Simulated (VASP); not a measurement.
# What spin-orbit coupling changes in LaN, part 2 of 4

Aim: run bands, DOS and a relaxation of LaN twice, without and with spin-orbit coupling. All runs use r2SCAN. The start is a computed cell from the Materials Project.

VASP 6.6.1, plane waves and PAW; the level of theory is named at each step.

So far, gap on the k-mesh (eV): step 2 (reference run) 1.47.

### 4. Bands along the symmetry lines (r2SCAN + SOC)

This step: r2SCAN, spin-orbit coupling; plane waves and PAW (La, N) (VASP 6.6.1).

The mesh alone shows little of the dispersion and can miss band extrema, so KPOINTS_OPT adds a path through the symmetry points after the self-consistent cycle. Spin-orbit coupling needs spinors and the noncollinear program, where each band holds one electron.

INCAR reads:

```
SYSTEM = LaN
PREC = Accurate
ENCUT = 520
EDIFF = 1E-06
NELM = 100
ISMEAR = -1
SIGMA = 0.05
LREAL = .FALSE.
ALGO = Normal
METAGGA = R2SCAN
LASPH = .TRUE.
LNONCOLLINEAR = .TRUE.
MAGMOM = 0 0 0 0 0 0 0 0 0 0 0 0
NBANDS = 44
GGA_COMPAT = .FALSE.
LSORBIT = .TRUE.
LMAXMIX = 6
LORBIT = 11
LWAVE = .FALSE.
LCHARG = .FALSE.
KPAR = 4
```

POSCAR reads:

```
LaN
1.0
    4.1362225310      0.0000000000      0.0000000000
   -2.0681112655      3.5820737876      0.0000000000
    0.0000000000      0.0000000000      5.9225931000
La N
2 2
Direct
    0.3333333300      0.6666666700      0.9975476600
    0.6666666700      0.3333333300      0.4975476600
    0.3333333300      0.6666666700      0.4124523400
    0.6666666700      0.3333333300      0.9124523400
```

KPOINTS reads:

```
Automatic mesh
0
Gamma
6 6 4
0 0 0
```

KPOINTS_OPT reads:

```
Line mode
16
Line-mode
Reciprocal
  0.00000000   0.00000000   0.00000000 GAMMA
  0.50000000   0.00000000   0.00000000 M

  0.50000000   0.00000000   0.00000000 M
  0.33333333   0.33333333   0.00000000 K

  0.33333333   0.33333333   0.00000000 K
  0.00000000   0.00000000   0.00000000 GAMMA

  0.00000000   0.00000000   0.00000000 GAMMA
  0.00000000   0.00000000   0.50000000 A

  0.00000000   0.00000000   0.50000000 A
  0.50000000   0.00000000   0.50000000 L

  0.50000000   0.00000000   0.50000000 L
  0.33333333   0.33333333   0.50000000 H

  0.33333333   0.33333333   0.50000000 H
  0.00000000   0.00000000   0.50000000 A

  0.50000000   0.00000000   0.50000000 L
  0.50000000   0.00000000   0.00000000 M

  0.33333333   0.33333333   0.00000000 K
  0.33333333   0.33333333   0.50000000 H
```

Potentials, in the order of the species: La and N (PBE family, release 64).

On the command line:

```bash
$ mpirun -np 4 vasp_ncl
```

The program printed:

```text
[... set-up lines as in an earlier step ...]
 entering main loop
       N       E                     dE             d eps       ncg     rms          rms(c)
DAV:   1     0.395202997892E+03    0.39520E+03   -0.11429E+04  2480   0.212E+03
DAV:   2     0.518554092188E+02   -0.34335E+03   -0.32810E+03  3520   0.412E+02
DAV:   3    -0.699745171851E+02   -0.12183E+03   -0.11638E+03  4160   0.254E+02
DAV:   4    -0.986207723905E+02   -0.28646E+02   -0.27081E+02  4636   0.129E+02
DAV:   5    -0.101278257249E+03   -0.26575E+01   -0.26336E+01  4800   0.521E+01    0.140E+01
DAV:   6    -0.837037291036E+02    0.17575E+02   -0.36589E+01  4280   0.444E+01    0.539E+00
DAV:   7    -0.845069153146E+02   -0.80319E+00   -0.44239E+00  4384   0.255E+01    0.386E+00
DAV:   8    -0.845604254075E+02   -0.53510E-01   -0.10369E+00  4512   0.981E+00    0.139E+00
DAV:   9    -0.845345359626E+02    0.25889E-01   -0.31789E-01  4544   0.420E+00    0.467E-01
DAV:  10    -0.845359065352E+02   -0.13706E-02   -0.24518E-02  4496   0.198E+00    0.239E-01
DAV:  11    -0.845373495624E+02   -0.14430E-02   -0.60510E-03  4616   0.651E-01    0.197E-01
DAV:  12    -0.845366691833E+02    0.68038E-03   -0.65988E-03  4592   0.594E-01    0.397E-02
DAV:  13    -0.845367241733E+02   -0.54990E-04   -0.56678E-04  4392   0.286E-01    0.209E-02
DAV:  14    -0.845367389426E+02   -0.14769E-04   -0.96107E-05  4872   0.101E-01    0.137E-02
DAV:  15    -0.845367366931E+02    0.22496E-05   -0.18886E-05  4560   0.435E-02    0.425E-03
DAV:  16    -0.845367367127E+02   -0.19599E-07   -0.87365E-06  3848   0.253E-02
   1 F= -.84536737E+02 E0= -.84536737E+02  d E =-.160544E-07  mag=    -0.0000    -0.0000    -0.0000
 Start KPOINTS_OPT (optional k-point list driver)
k-point batch [1-28\144]
       N       E                     dE             ncg
DAV:   1     0.813437237249E+04   -0.90450E+04     2464
DAV:   2    -0.154342046397E+04   -0.96778E+04     3552
DAV:   3    -0.434004968024E+04   -0.27966E+04     3792
DAV:   4    -0.494582323749E+04   -0.60577E+03     4652
DAV:   5    -0.502744807738E+04   -0.81625E+02     4824
DAV:   6    -0.503663379634E+04   -0.91857E+01     4904
DAV:   7    -0.503811130039E+04   -0.14775E+01     4920
DAV:   8    -0.503841459562E+04   -0.30330E+00     4904
DAV:   9    -0.503849485973E+04   -0.80264E-01     4920
DAV:  10    -0.503851697972E+04   -0.22120E-01     4904
DAV:  11    -0.503852335709E+04   -0.63774E-02     4920
DAV:  12    -0.505961821643E+04   -0.21095E+02     4720
DAV:  13    -0.503693600266E+04    0.22682E+02     3144
DAV:  14    -0.503848182128E+04   -0.15458E+01     2920
DAV:  15    -0.503851963856E+04   -0.37817E-01     2912
DAV:  16    -0.503852533777E+04   -0.56992E-02     2928
DAV:  17    -0.503852568430E+04   -0.34654E-03     2784
DAV:  18    -0.503852575969E+04   -0.75391E-04     2232
DAV:  19    -0.503852576755E+04   -0.78593E-05     2024
DAV:  20    -0.503852576862E+04   -0.10651E-05     1976
DAV:  21    -0.503852576892E+04   -0.30906E-06     1928
[...]
k-point batch [141-144\144]
       N       E                     dE             ncg
DAV:   1     0.246336023026E+05   -0.30792E+04      352
DAV:   2     0.233414454236E+05   -0.12922E+04      480
DAV:   3     0.228824133613E+05   -0.45903E+03      592
DAV:   4     0.227965033496E+05   -0.85910E+02      640
DAV:   5     0.227882955171E+05   -0.82078E+01      680
DAV:   6     0.227872057796E+05   -0.10897E+01      704
DAV:   7     0.227870203028E+05   -0.18548E+00      696
DAV:   8     0.227869746467E+05   -0.45656E-01      704
DAV:   9     0.227869622973E+05   -0.12349E-01      696
DAV:  10     0.227869588747E+05   -0.34226E-02      704
DAV:  11     0.227869578937E+05   -0.98105E-03      696
DAV:  12     0.227869576318E+05   -0.26187E-03      608
DAV:  13     0.227869575601E+05   -0.71712E-04      432
DAV:  14     0.227869575409E+05   -0.19182E-04      416
DAV:  15     0.227869575358E+05   -0.50660E-05      416
DAV:  16     0.227869575344E+05   -0.13986E-05      416
DAV:  17     0.227869575341E+05   -0.33864E-06      392
```

The job ended after 14 min (4 MPI ranks of Intel Xeon 6975P-C (Granite Rapids), shared host; peak memory 2.5 GiB).

Parts of OUTCAR (step 4):

```text
 Found     28 irreducible k-points:

   k-points           NKPTS =     28   k-points in BZ     NKDIM =     28   number of bands    NBANDS=     44

   NELECT =      32.0000    total number of electrons

 E-fermi :   7.0496

 k-point     1 :       0.0000    0.0000    0.0000
  band No.  band energies     occupation
    ...
     28       4.5487      1.00000
     29       4.7226      1.00000
     30       4.7226      1.00000
     31       5.8042      1.00000
     32       5.8042      1.00000
     33       7.7562      0.00000
     34       7.7562      0.00000
     35       9.4697      0.00000
     36       9.4697      0.00000
     37       9.4735      0.00000
    ...

 k-point     2 :       0.1667    0.0000    0.0000
  band No.  band energies     occupation
    ...
     28       4.8258      1.00000
     29       4.8418      1.00000
     30       4.8435      1.00000
     31       5.6601      1.00000
     32       5.7381      1.00000
     33       8.3410      0.00000
     34       8.3439      0.00000
     35       8.9247      0.00000
     36       8.9513      0.00000
     37       9.2865      0.00000
    ...

  Total       -0.0752383     -0.0752383     -0.1253007      0.0000000      0.0000000      0.0000000
  in kB       -1.3737227     -1.3737227     -2.2877769      0.0000000      0.0000000      0.0000000
  external PRESSURE =      -1.6784074 kB  Pullay stress =       0.0000000 kB

 POSITION                                       TOTAL-FORCE (eV/Angst)
 -----------------------------------------------------------------------------------
     -0.00000      2.38805      5.90807         0.000000      0.000000     -0.017643
      2.06811      1.19402      2.94677        -0.000000     -0.000000     -0.017643
     -0.00000      2.38805      2.44279        -0.000000     -0.000000      0.017643
      2.06811      1.19402      5.40408         0.000000      0.000000      0.017643
 -----------------------------------------------------------------------------------
    total drift:                               -0.000031      0.000018      0.004398

  FREE ENERGIE OF THE ION-ELECTRON SYSTEM (eV)
  ---------------------------------------------------
  free  energy   TOTEN  =       -84.5367367127 eV

  energy  without entropy=      -84.5367366966  energy(sigma->0) =      -84.53673670

 Spin-Orbit-Coupling matrix elements
 Ion:    1  E_soc:     -0.5556210
 Ion:    2  E_soc:     -0.5556210
 Ion:    3  E_soc:     -0.0002138
 Ion:    4  E_soc:     -0.0002138

 total charge
# of ion       s       p       d       f       tot
--------------------------------------------------
    1        2.005   5.684   0.764   0.180   8.632
    2        2.005   5.684   0.764   0.180   8.632
    3        1.274   2.390   0.000   0.000   3.664
    4        1.274   2.390   0.000   0.000   3.664
--------------------------------------------------
tot          6.558  16.147   1.528   0.360  24.593

 magnetization (x)
# of ion       s       p       d       f       tot
--------------------------------------------------
    1       -0.000  -0.000  -0.000  -0.000  -0.000
    2        0.000  -0.000   0.000   0.000   0.000
    3        0.000   0.000   0.000   0.000   0.000
    4       -0.000  -0.000   0.000   0.000  -0.000
--------------------------------------------------
tot         -0.000  -0.000   0.000   0.000  -0.000

 magnetization (y)
# of ion       s       p       d       f       tot
--------------------------------------------------
    1        0.000   0.000   0.000   0.000   0.000
    2        0.000   0.000   0.000   0.000   0.000
    3        0.000   0.000   0.000   0.000   0.000
    4       -0.000  -0.000   0.000   0.000  -0.000
--------------------------------------------------
tot          0.000  -0.000   0.000   0.000  -0.000

 magnetization (z)
# of ion       s       p       d       f       tot
--------------------------------------------------
    1        0.000  -0.000   0.000  -0.000  -0.000
    2        0.000   0.000   0.000  -0.000   0.000
    3        0.000  -0.000   0.000   0.000  -0.000
    4        0.000   0.000   0.000   0.000   0.000
--------------------------------------------------
tot          0.000  -0.000   0.000  -0.000   0.000

[... 7 parts as in an earlier step ...]

[... 6 further parts left out ...]
```

Numbers from this step:

```yaml
scf_cycles: 16
bands: 44
irreducible_k_points: 28
free_energy_toten: -84.5367 eV
fermi_energy: 7.050 eV
pressure: -0.1678 GPa
least_gap_on_mesh_and_path: 1.453 eV
least_direct_gap_on_mesh_and_path: 1.816 eV
valence_top_at_k: 0.3444, 0.3111, 0
```

On-site spin-orbit energy by atom:

```csv
atom,on-site spin-orbit energy (eV)
La1,-0.556
La2,-0.556
N3,0.000
N4,0.000
```

The electronic bands at the labelled points (eV, zero at the valence-band top; v1 is the highest filled band, c1 the lowest empty one):

```csv
point,v4,v3,v2,v1,c1,c2,c3,c4
Γ,-1.58,-1.58,-0.50,-0.50,1.45,1.45,3.17,3.17
0.53 of the way,-1.07,-1.05,-0.74,-0.65,2.04,2.05,2.77,2.77
M,-0.69,-0.69,-0.31,-0.31,1.94,1.94,2.68,2.68
0.53 of the way,-0.95,-0.90,-0.12,-0.07,2.19,2.20,2.28,2.29
K,-1.13,-1.08,0.00,0.00,1.81,1.81,2.55,2.55
0.53 of the way,-0.99,-0.94,-0.74,-0.65,2.32,2.35,2.39,2.43
Γ,-1.58,-1.58,-0.50,-0.50,1.45,1.45,3.17,3.17
0.47 of the way,-1.88,-1.88,-1.06,-1.06,1.89,1.89,3.32,3.32
A,-1.95,-1.95,-1.95,-1.95,2.66,2.66,2.66,2.66
0.47 of the way,-1.64,-1.64,-1.63,-1.63,3.00,3.00,3.00,3.00
L,-0.89,-0.89,-0.89,-0.89,2.72,2.72,2.72,2.72
0.47 of the way,-0.92,-0.92,-0.75,-0.75,2.50,2.50,2.56,2.56
H,-0.94,-0.94,-0.73,-0.73,2.23,2.23,2.31,2.31
0.47 of the way,-1.32,-1.32,-1.20,-1.20,2.93,2.93,2.95,2.95
A,-1.95,-1.95,-1.95,-1.95,2.66,2.66,2.66,2.66
jump to L,-0.89,-0.89,-0.89,-0.89,2.72,2.72,2.72,2.72
0.47 of the way,-0.98,-0.98,-0.52,-0.52,2.35,2.35,2.73,2.73
M,-0.69,-0.69,-0.31,-0.31,1.94,1.94,2.68,2.68
jump to K,-1.13,-1.08,0.00,0.00,1.81,1.81,2.55,2.55
0.53 of the way,-1.35,-1.35,-0.27,-0.27,1.96,1.96,2.52,2.52
H,-0.94,-0.94,-0.73,-0.73,2.23,2.23,2.31,2.31
```

Of the projections kept (La, N), the largest for each band there; the rest of the weight can lie on other orbitals:

```csv
point,v4,v3,v2,v1,c1,c2,c3,c4
Γ,N 0.70,N 0.70,N 0.76,N 0.76,La 0.77,La 0.77,La 1.00,La 1.00
M,N 0.72,N 0.72,N 0.72,N 0.72,La 0.88,La 0.88,La 0.78,La 0.78
K,N 0.72,N 0.71,N 0.73,N 0.73,La 0.77,La 0.77,La 0.72,La 0.72
Γ,N 0.70,N 0.70,N 0.76,N 0.76,La 0.77,La 0.77,La 1.00,La 1.00
A,N 0.68,N 0.68,N 0.68,N 0.67,La 0.87,La 0.87,La 0.87,La 0.87
L,N 0.68,N 0.68,N 0.68,N 0.68,La 0.82,La 0.82,La 0.82,La 0.82
```

The gap is 1.45 eV, indirect. Spin-orbit coupling moves it by -0.01 eV. The run took 7.1 times the core time, with 44 spinor bands against 30.

The path shows an indirect gap of 1.45 eV (valence top between M and K, conduction bottom at Γ). The least direct gap is 1.82 eV.

### 5. Density of states (r2SCAN)

This step: r2SCAN; plane waves and PAW (La, N) (VASP 6.6.1).

Here the states are counted by energy and projected on the atoms.

INCAR reads:

```
SYSTEM = LaN
PREC = Accurate
ENCUT = 520
EDIFF = 1E-06
NELM = 100
ISMEAR = -5
SIGMA = 0.05
LREAL = .FALSE.
ALGO = Normal
METAGGA = R2SCAN
LASPH = .TRUE.
NBANDS = 30
LORBIT = 11
LWAVE = .FALSE.
LCHARG = .FALSE.
KPAR = 4
NEDOS = 2001
```

POSCAR is that of step 4.

KPOINTS is that of step 4.

On the command line:

```bash
$ mpirun -np 4 vasp_std
```

The program printed:

```text
[... set-up lines as in an earlier step ...]
 entering main loop
       N       E                     dE             d eps       ncg     rms          rms(c)
DAV:   1     0.332636171872E+03    0.33264E+03   -0.11785E+04  1276   0.160E+03
DAV:   2    -0.174473328403E+02   -0.35008E+03   -0.31297E+03  1636   0.282E+02
DAV:   3    -0.951239975535E+02   -0.77677E+02   -0.73805E+02  1832   0.171E+02
DAV:   4    -0.100598232504E+03   -0.54742E+01   -0.54163E+01  2286   0.439E+01
[... 1 cycle as in an earlier step ...]
DAV:   6    -0.833941955554E+02    0.17662E+02   -0.38184E+01  2208   0.285E+01    0.555E+00
DAV:   7    -0.839639057591E+02   -0.56971E+00   -0.24790E+00  2010   0.120E+01    0.381E+00
DAV:   8    -0.840426425420E+02   -0.78737E-01   -0.13847E+00  2512   0.759E+00    0.163E+00
DAV:   9    -0.839835189543E+02    0.59124E-01   -0.52727E-01  2312   0.333E+00    0.461E-01
DAV:  10    -0.839886996889E+02   -0.51807E-02   -0.65481E-02  2184   0.128E+00    0.445E-01
DAV:  11    -0.839834889695E+02    0.52107E-02   -0.20665E-02  2400   0.881E-01    0.100E-01
DAV:  12    -0.839839472931E+02   -0.45832E-03   -0.70886E-03  2120   0.368E-01    0.116E-01
DAV:  13    -0.839837258545E+02    0.22144E-03   -0.13394E-03  2342   0.223E-01    0.350E-02
DAV:  14    -0.839837188997E+02    0.69548E-05   -0.11770E-04  2344   0.573E-02    0.957E-03
DAV:  15    -0.839837189280E+02   -0.28330E-07   -0.81751E-06  2316   0.156E-02
   1 F= -.83983719E+02 E0= -.83983719E+02  d E =0.000000E+00
```

The job ended after 34 s (4 MPI ranks; peak memory 0.98 GiB).

OUTCAR, selected parts (step 5):

```text
   NELECT =      32.0000    total number of electrons

 E-fermi :   6.2913

  Total       -0.0245694     -0.0245694     -0.1045493      0.0000000      0.0000000      0.0000000
  in kB       -0.4485959     -0.4485959     -1.9088921      0.0000000      0.0000000      0.0000000
  external PRESSURE =      -0.9353613 kB  Pullay stress =       0.0000000 kB

 POSITION                                       TOTAL-FORCE (eV/Angst)
 -----------------------------------------------------------------------------------
     -0.00000      2.38805      5.90807         0.000000      0.000000     -0.021263
      2.06811      1.19402      2.94677        -0.000000      0.000000     -0.021263
     -0.00000      2.38805      2.44279         0.000000     -0.000000      0.021263
      2.06811      1.19402      5.40408        -0.000000      0.000000      0.021263
 -----------------------------------------------------------------------------------
    total drift:                               -0.000031      0.000018      0.003324

  FREE ENERGIE OF THE ION-ELECTRON SYSTEM (eV)
  ---------------------------------------------------
  free  energy   TOTEN  =       -83.9837189280 eV

  energy  without entropy=      -83.9837189280  energy(sigma->0) =      -83.98371893

[... 17 parts as in an earlier step ...]

[... 1 further part left out ...]
```

Numbers from this step:

```yaml
scf_cycles: 15
bands: 30
irreducible_k_points: 21
free_energy_toten: -83.9837 eV
fermi_energy: 6.291 eV
pressure: -0.09354 GPa
valence_top_at_k: 0.3333, 0.3333, 0
gap_on_the_k_mesh: 1.466 eV
```

The density of states has structure finer than the step of the table below, so its rows give means over 0.5 eV, whole bins alone (the curve runs from -12.0 to 4.12 eV). Peaks (eV: height): total -11.15: 8.20, -2.46: 8.25, -1.48: 9.40, 2.58: 6.43; N p -2.46: 2.78, -1.48: 3.76, -1.16: 3.03, 2.58: 0.599; La p -11.07: 2.31, -1.08: 0.344; N s -11.15: 3.95.

States under -12.0 eV and over 4.1 eV are left out. Density of states against energy, zero at the valence-band top; means over each step; values in states/eV/cell:

```csv
energy (eV),total,La f,N p,La p,N s
-11.5,2.92,0.0210,0.00482,0.739,1.44
-11.0,3.97,0.0216,0.00566,1.14,1.91
-10.5,0,0,0,0,0
-10.0,0,0,0,0,0
-9.5,0,0,0,0,0
-9.0,0,0,0,0,0
-8.5,0,0,0,0,0
-8.0,0,0,0,0,0
-7.5,0,0,0,0,0
-7.0,0,0,0,0,0
-6.5,0,0,0,0,0
-6.0,0,0,0,0,0
-5.5,0,0,0,0,0
-5.0,0,0,0,0,0
-4.5,0,0,0,0,0
-4.0,0,0,0,0,0
-3.5,0,0,0,0,0
-3.0,0,0,0,0,0
-2.5,3.72,0.0628,1.26,0.0479,0.00436
-2.0,5.28,0.121,1.92,0.108,0.00394
-1.5,7.52,0.258,3.02,0.216,0.00621
-1.0,5.49,0.170,2.31,0.297,0.00616
-0.5,1.78,0.0450,0.781,0.141,9.0e-4
0.0,0.217,0.00409,0.0958,0.0220,1.0e-4
0.5,0,0,0,0,0
1.0,0,0,0,0,0
1.5,0.00962,0.00185,3.3e-4,5.5e-5,4.1e-4
2.0,1.30,0.163,0.0899,0.0163,0.00963
2.5,4.35,0.860,0.370,0.0762,0.0163
3.0,3.22,0.858,0.189,0.0443,0.0160
3.5,4.40,1.91,0.117,0.0290,0.0128
```

The gap on this mesh is 1.47 eV. In the top eV of the valence band the largest shares in the PAW spheres are N p 43 % and La p 7 %. The rest lies in smaller channels or between the spheres.

(Part 2 of 4 ends here.)

[Lines on the potential files, build, host, timing and source positions are cut from VASP's logs without a mark.]

[Logs are printed without paths, hosts, clocks, repeated set-up lines and the standing remarks that a program may print on its own settings, such as how far it seeks lower states.]

[Hosts, paths, dates, database ids (printed as entryN), source tags and the programs' standing remarks are cut or masked in the printed files.]

[A measured line is paired with the nearest computed mode of its activity, which favours agreement.]

[In band tables of VASP the shares of atoms and orbitals are scaled to a sum of 1 inside the atoms' spheres.]
